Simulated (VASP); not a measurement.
# IrRu (R-3m) in VASP: single point with r2SCAN

Aim: the single point of IrRu with r2SCAN.

All numbers are computed with VASP 6.6.1; they aren't measurements. Logs are shortened: lines on timing, memory, paths and dates and some standing lists are left out, and cuts for length are marked.

**1. The cell of the first run**

The structure is trigonal, space group R-3m (No. 166). Conventional cell: a = 2.692 Å, b = 2.692 Å, c = 13.254 Å, α = 90.00°, β = 90.00°, γ = 120.00°. Within 3.5 Å of Ru (site symmetry -3m) lie 6 Ru at 2.69 Å and 6 Ir at 2.70 Å. Ir (site symmetry -3m) has 6 Ir at 2.69 Å and 6 Ru at 2.70 Å within 3.5 Å.

**2. Single point, r2SCAN**

Contents of POSCAR:

```
IrRu
1.0
    1.3457947313      0.7769949504      4.4180659798
   -1.3457947313      0.7769949504      4.4180659798
    0.0000000000     -1.5539899007      4.4180659798
Ru Ir
1 1
Direct
    0.5000000000      0.5000000000      0.5000000000
    0.0000000000      0.0000000000      0.0000000000
```

Contents of INCAR.step1:

```
SYSTEM = IrRu
PREC = Accurate ; ENCUT = 520
ISMEAR = -1 ; SIGMA = 0.05
LREAL = .FALSE. ; LASPH = .TRUE.
NELM = 80 ; NBANDS = 18
GGA = PE ; ALGO = Normal
EDIFF = 1E-4 ; LWAVE = .TRUE.
LCHARG = .FALSE.
```

Contents of INCAR.step2:

```
SYSTEM = IrRu
PREC = Accurate ; ENCUT = 520
EDIFF = 1E-6 ; ISMEAR = -1
SIGMA = 0.05 ; LREAL = .FALSE.
LASPH = .TRUE. ; NELM = 80
ALGO = Normal ; ISIF = 2
LWAVE = .FALSE. ; LCHARG = .FALSE.
METAGGA = R2SCAN ; LMIXTAU = .TRUE.
NBANDS = 18 ; ISTART = 1
```

Contents of KPOINTS:

```
regular mesh
0
G
  19 19 19
  0 0 0
```

Potentials or basis: VASP PAW PBE potentials, release 64 (Ru_pv, Ir).

On the command line:

```console
cat potpaw_PBE.64/Ru_pv/POTCAR potpaw_PBE.64/Ir/POTCAR > POTCAR
cp INCAR.step1 INCAR
mpirun -np 1 vasp_std > vasp.out
cp INCAR.step2 INCAR
mpirun -np 1 vasp_std > vasp.out
```

OUTCAR:

```text
SYSTEM = IrRu
   PREC = Accurate
   ENCUT = 520
   EDIFF = 1E-6
   ISMEAR = -1
   LREAL = .FALSE.
   LASPH = .TRUE.
   NELM = 80
   ISIF = 2
   METAGGA = R2SCAN
   ISTART = 1

 ion  position               nearest neighbor table
   1  0.500  0.500  0.500-   2 2.70   2 2.70   2 2.70   2 2.70   2 2.70   2 2.70
   2  0.000  0.000  0.000-   1 2.70   1 2.70   1 2.70   1 2.70   1 2.70   1 2.70

  LATTYP: Found a trigonal (rhomboedric) cell.
 ALAT       =     4.6833953083
 COS(alpha) =     0.8348547792

  Lattice vectors:

 A1 = (   1.3457947313,   0.7769949504,   4.4180659798)
 A2 = (  -1.3457947313,   0.7769949504,   4.4180659798)
 A3 = (   0.0000000000,  -1.5539899007,   4.4180659798)

Analysis of symmetry for initial positions (statically):
=====================================================================
 Subroutine PRICEL returns:
 Original cell was already a primitive cell.

 Routine SETGRP: Setting up the symmetry group for a
 trigonal (rhombohedral) supercell.

 Subroutine GETGRP returns: Found 12 space group operations
 (whereof 12 operations were pure point group operations)
 out of a pool of 12 trial point group operations.

The static configuration has the point symmetry D_3d.

Analysis of symmetry for dynamics (positions and initial velocities):
=====================================================================
 Subroutine PRICEL returns:
 Original cell was already a primitive cell.

 Routine SETGRP: Setting up the symmetry group for a
 trigonal (rhombohedral) supercell.

 Subroutine GETGRP returns: Found 12 space group operations
 (whereof 12 operations were pure point group operations)
 out of a pool of 12 trial point group operations.

The dynamic configuration has the point symmetry D_3d.

 Subroutine INISYM returns: Found 12 space group operations
 (whereof 12 operations are pure point group operations),
 and found     1 'primitive' translations

----------------------------------------------------------------------------------------

                                     Primitive cell

  volume of cell :      27.7192

  direct lattice vectors                    reciprocal lattice vectors
     1.345794731  0.776994950  4.418065980     0.371527684  0.214501609  0.075447794
[... 74 lines left out ...]
   NGX,Y,Z   is equivalent  to a cutoff of  12.78, 12.78, 12.78 a.u.
   NGXF,Y,Z  is equivalent  to a cutoff of  25.56, 25.56, 25.56 a.u.
 SYSTEM =  IrRu
   PREC   = accura    normal or accurate (medium, high low for compatibility)
   ISTART =      1    job   : 0-new  1-cont  2-samecut
   ICHARG =      0    charge: 1-file 2-atom 10-const
   ISPIN  =      1    spin polarized calculation?
   LNONCOLLINEAR =      F non collinear calculations
   LSORBIT =      F    spin-orbit coupling
   LASPH  =      T    aspherical Exc in radial PAW
   ENCUT  =  520.0 eV  38.22 Ry    6.18 a.u.   8.71  8.71  8.71*2*pi/ulx,y,z
   NELM   =     80;   NELMIN=  2; NELMDL=  0     # of ELM steps
   EDIFF  = 0.1E-05   stopping-criterion for ELM
   LREAL  =      F    real-space projection
   EDIFFG = 0.1E-04   stopping-criterion for IOM
   NSW    =      0    number of steps for IOM
   IBRION =     -1    ionic relax: 0-MD 1-quasi-New 2-CG
   NFREE  =      0    steps in history (QN), initial steepest desc. (CG)
   ISIF   =      2    stress and relaxation
   ISYM   =      2    0-nonsym 1-usesym 2-fastsym
   POTIM  = 0.5000    time-step for ionic-motion
   TEBEG  =    0.0;   TEEND  =   0.0 temperature during run
   PSTRESS=    0.0 pullay stress
   NELECT =      23.0000    total number of electrons
   NUPDOWN=      -1.0000    fix difference up-down
   EMIN   =  10.00;   EMAX   =-10.00  energy-range for DOS
   EFERMI =   0.00;   METHOD = LEGACY
   ISMEAR =    -1;   SIGMA  =   0.05  broadening in eV -4-tet -1-fermi 0-gaus
   EFERMI_NEDOS =   21; number of points for ismear=-14 and -15
   IALGO  =     38    algorithm
   IMIX   =      4    mixing-type and parameters
     AMIX     =   0.40;   BMIX     =  1.00
     AMIX_MAG =   1.60;   BMIX_MAG =  1.00
  volume/ion in A,a.u.               =      13.86        93.53
  Fermi-wavevector in a.u.,A,eV,Ry     =   1.538358  2.907074 32.198785  2.366544
  Thomas-Fermi vector in A             =   2.644737
   LORBIT       =      0    0 simple, 1 ext, 2 COOP (PROOUT), +10 PAW based schemes
   METAGGA = R2SCAN    functional components
   LHFCALC =     F    Hartree Fock is set to
   AEXX    =    0.0000 exact exchange contribution
   IVDW    =     0    specifies the selected vdW correction
   LEPSILON=     F    determine dielectric tensor
   LRPA    =     F    only Hartree local field effects (RPA)
 non-spin polarized calculation
  energy-cutoff  :      520.00
  volume of cell :       27.72
 maximum number of plane-waves:       762
   NGX = 17   NGY = 17   NGZ = 17

 number of electron      22.9999999 magnetization

 Free energy of the ion-electron system (eV)
  ---------------------------------------------------
  ext. energy  EPLUGINS =         0.00000000
  ---------------------------------------------------
  free energy    TOTEN  =       -77.82053046 eV

  energy without entropy =      -77.80572359  energy(sigma->0) =      -77.81312703

 E-fermi :  11.3694     XC(G=0): -15.3644

 val. band max:       11.3672623043   @ k =   0.4211   0.3684   0.3158
 cond. band min:      11.3716788045   @ k =   0.3684   0.1053   0.1053
 fundamental gap:      0.0044165002
 Fermi energy:        11.3693631114

 k-point     1 :       0.0000    0.0000    0.0000
  band No.  band energies     occupation
      1     -33.1341      2.00000
      2     -32.6038      2.00000
      3     -32.6038      2.00000
      4       1.0676      2.00000
      5       4.1998      2.00000
      6       7.5369      2.00000
[... 481 lines left out ...]
      5       5.6569      2.00000
      6       6.4972      2.00000
[... 10 lines left out ...]
     17      21.4061      0.00000
     18      24.9804      0.00000

 [... further k-points ...]
[... 5 lines left out ...]
  --------------------------------------------------------------------------------------
  -------------------------------------------------------------------------------------
  Total        0.3366674      0.3366674      0.3329352      0.0000000      0.0000000      0.0000000
  in kB       19.4594755     19.4594755     19.2437567      0.0000000      0.0000000      0.0000000
  external PRESSURE =      19.3875692 kB  Pullay stress =       0.0000000 kB

 VOLUME and BASIS-vectors are now :
 -----------------------------------------------------------------------------
  energy-cutoff  :      520.00
  volume of cell :       27.72
      direct lattice vectors                 reciprocal lattice vectors
     1.345794731  0.776994950  4.418065980     0.371527684  0.214501609  0.075447794
    -1.345794731  0.776994950  4.418065980    -0.371527684  0.214501609  0.075447794
     0.000000000 -1.553989901  4.418065980     0.000000000 -0.429003217  0.075447794

 POSITION                                       TOTAL-FORCE (eV/Angst)
 -----------------------------------------------------------------------------------
      0.00000      0.00000      6.62710         0.000000     -0.000000     -0.000000
      0.00000      0.00000      0.00000        -0.000000      0.000000      0.000000
 -----------------------------------------------------------------------------------
    total drift:                                0.000000     -0.000000      0.000000

  FREE ENERGIE OF THE ION-ELECTRON SYSTEM (eV)
  ---------------------------------------------------
  free  energy   TOTEN  =       -77.8205304590 eV

  energy  without entropy=      -77.8057235940  energy(sigma->0) =      -77.81312703
```

OSZICAR.step1:

```text
N       E                     dE             d eps       ncg     rms          rms(c)
DAV:   1     0.210907787922E+03    0.21091E+03   -0.12845E+04 24504   0.131E+03
DAV:   2    -0.143073091550E+02   -0.22522E+03   -0.21745E+03 24350   0.393E+02
DAV:   3    -0.193714260043E+02   -0.50641E+01   -0.50096E+01 28506   0.672E+01
DAV:   4    -0.194353854013E+02   -0.63959E-01   -0.63841E-01 30866   0.680E+00
DAV:   5    -0.194368901623E+02   -0.15048E-02   -0.14962E-02 30762   0.948E-01    0.194E+01
DAV:   6    -0.185001563541E+02    0.93673E+00   -0.53267E+00 31524   0.217E+01    0.886E+00
DAV:   7    -0.188411433314E+02   -0.34099E+00   -0.11261E+01 32000   0.233E+01    0.729E+00
DAV:   8    -0.181041509476E+02    0.73699E+00   -0.47922E+00 31326   0.158E+01    0.873E-01
DAV:   9    -0.181003009410E+02    0.38500E-02   -0.48867E-02 26386   0.171E+00    0.380E-01
DAV:  10    -0.180986035486E+02    0.16974E-02   -0.27309E-03 28304   0.586E-01    0.759E-02
DAV:  11    -0.180985567413E+02    0.46807E-04   -0.28293E-04 18510   0.151E-01
   1 F= -.18098557E+02 E0= -.18090816E+02  d E =-.154806E-01
```

Run time: 33 min. Hardware: 1 thread of AMD EPYC 9R45 (Zen 5), shared host; peak memory 0.48 GiB.

Results:

```yaml
Free_energy: -77.8205 eV
Pressure: 1.9 GPa
Band_gap_on_the_k_mesh: zero (an odd number of electrons rules out a gap without spin polarisation)
```

Levels at points of the mesh, in eV from the Fermi level:
| k point | band 9 | band 10 | band 11 | band 12 | band 13 | band 14 | band 15 | band 16 |
| --- | --- | --- | --- | --- | --- | --- | --- | --- |
| (0.00, 0.00, 0.00) | -3.04 | -3.04 | -0.68 | -0.68 | 0.13 | 1.39 | 1.39 | 8.43 |

Caveat: an empty level that is flat over the whole mesh marks a ghost state of the potentials, not a band; the PAW data sets were made with another functional, which shifts forces and pressure a little; spin-orbit coupling is left out, which moves the levels of the heavy elements.
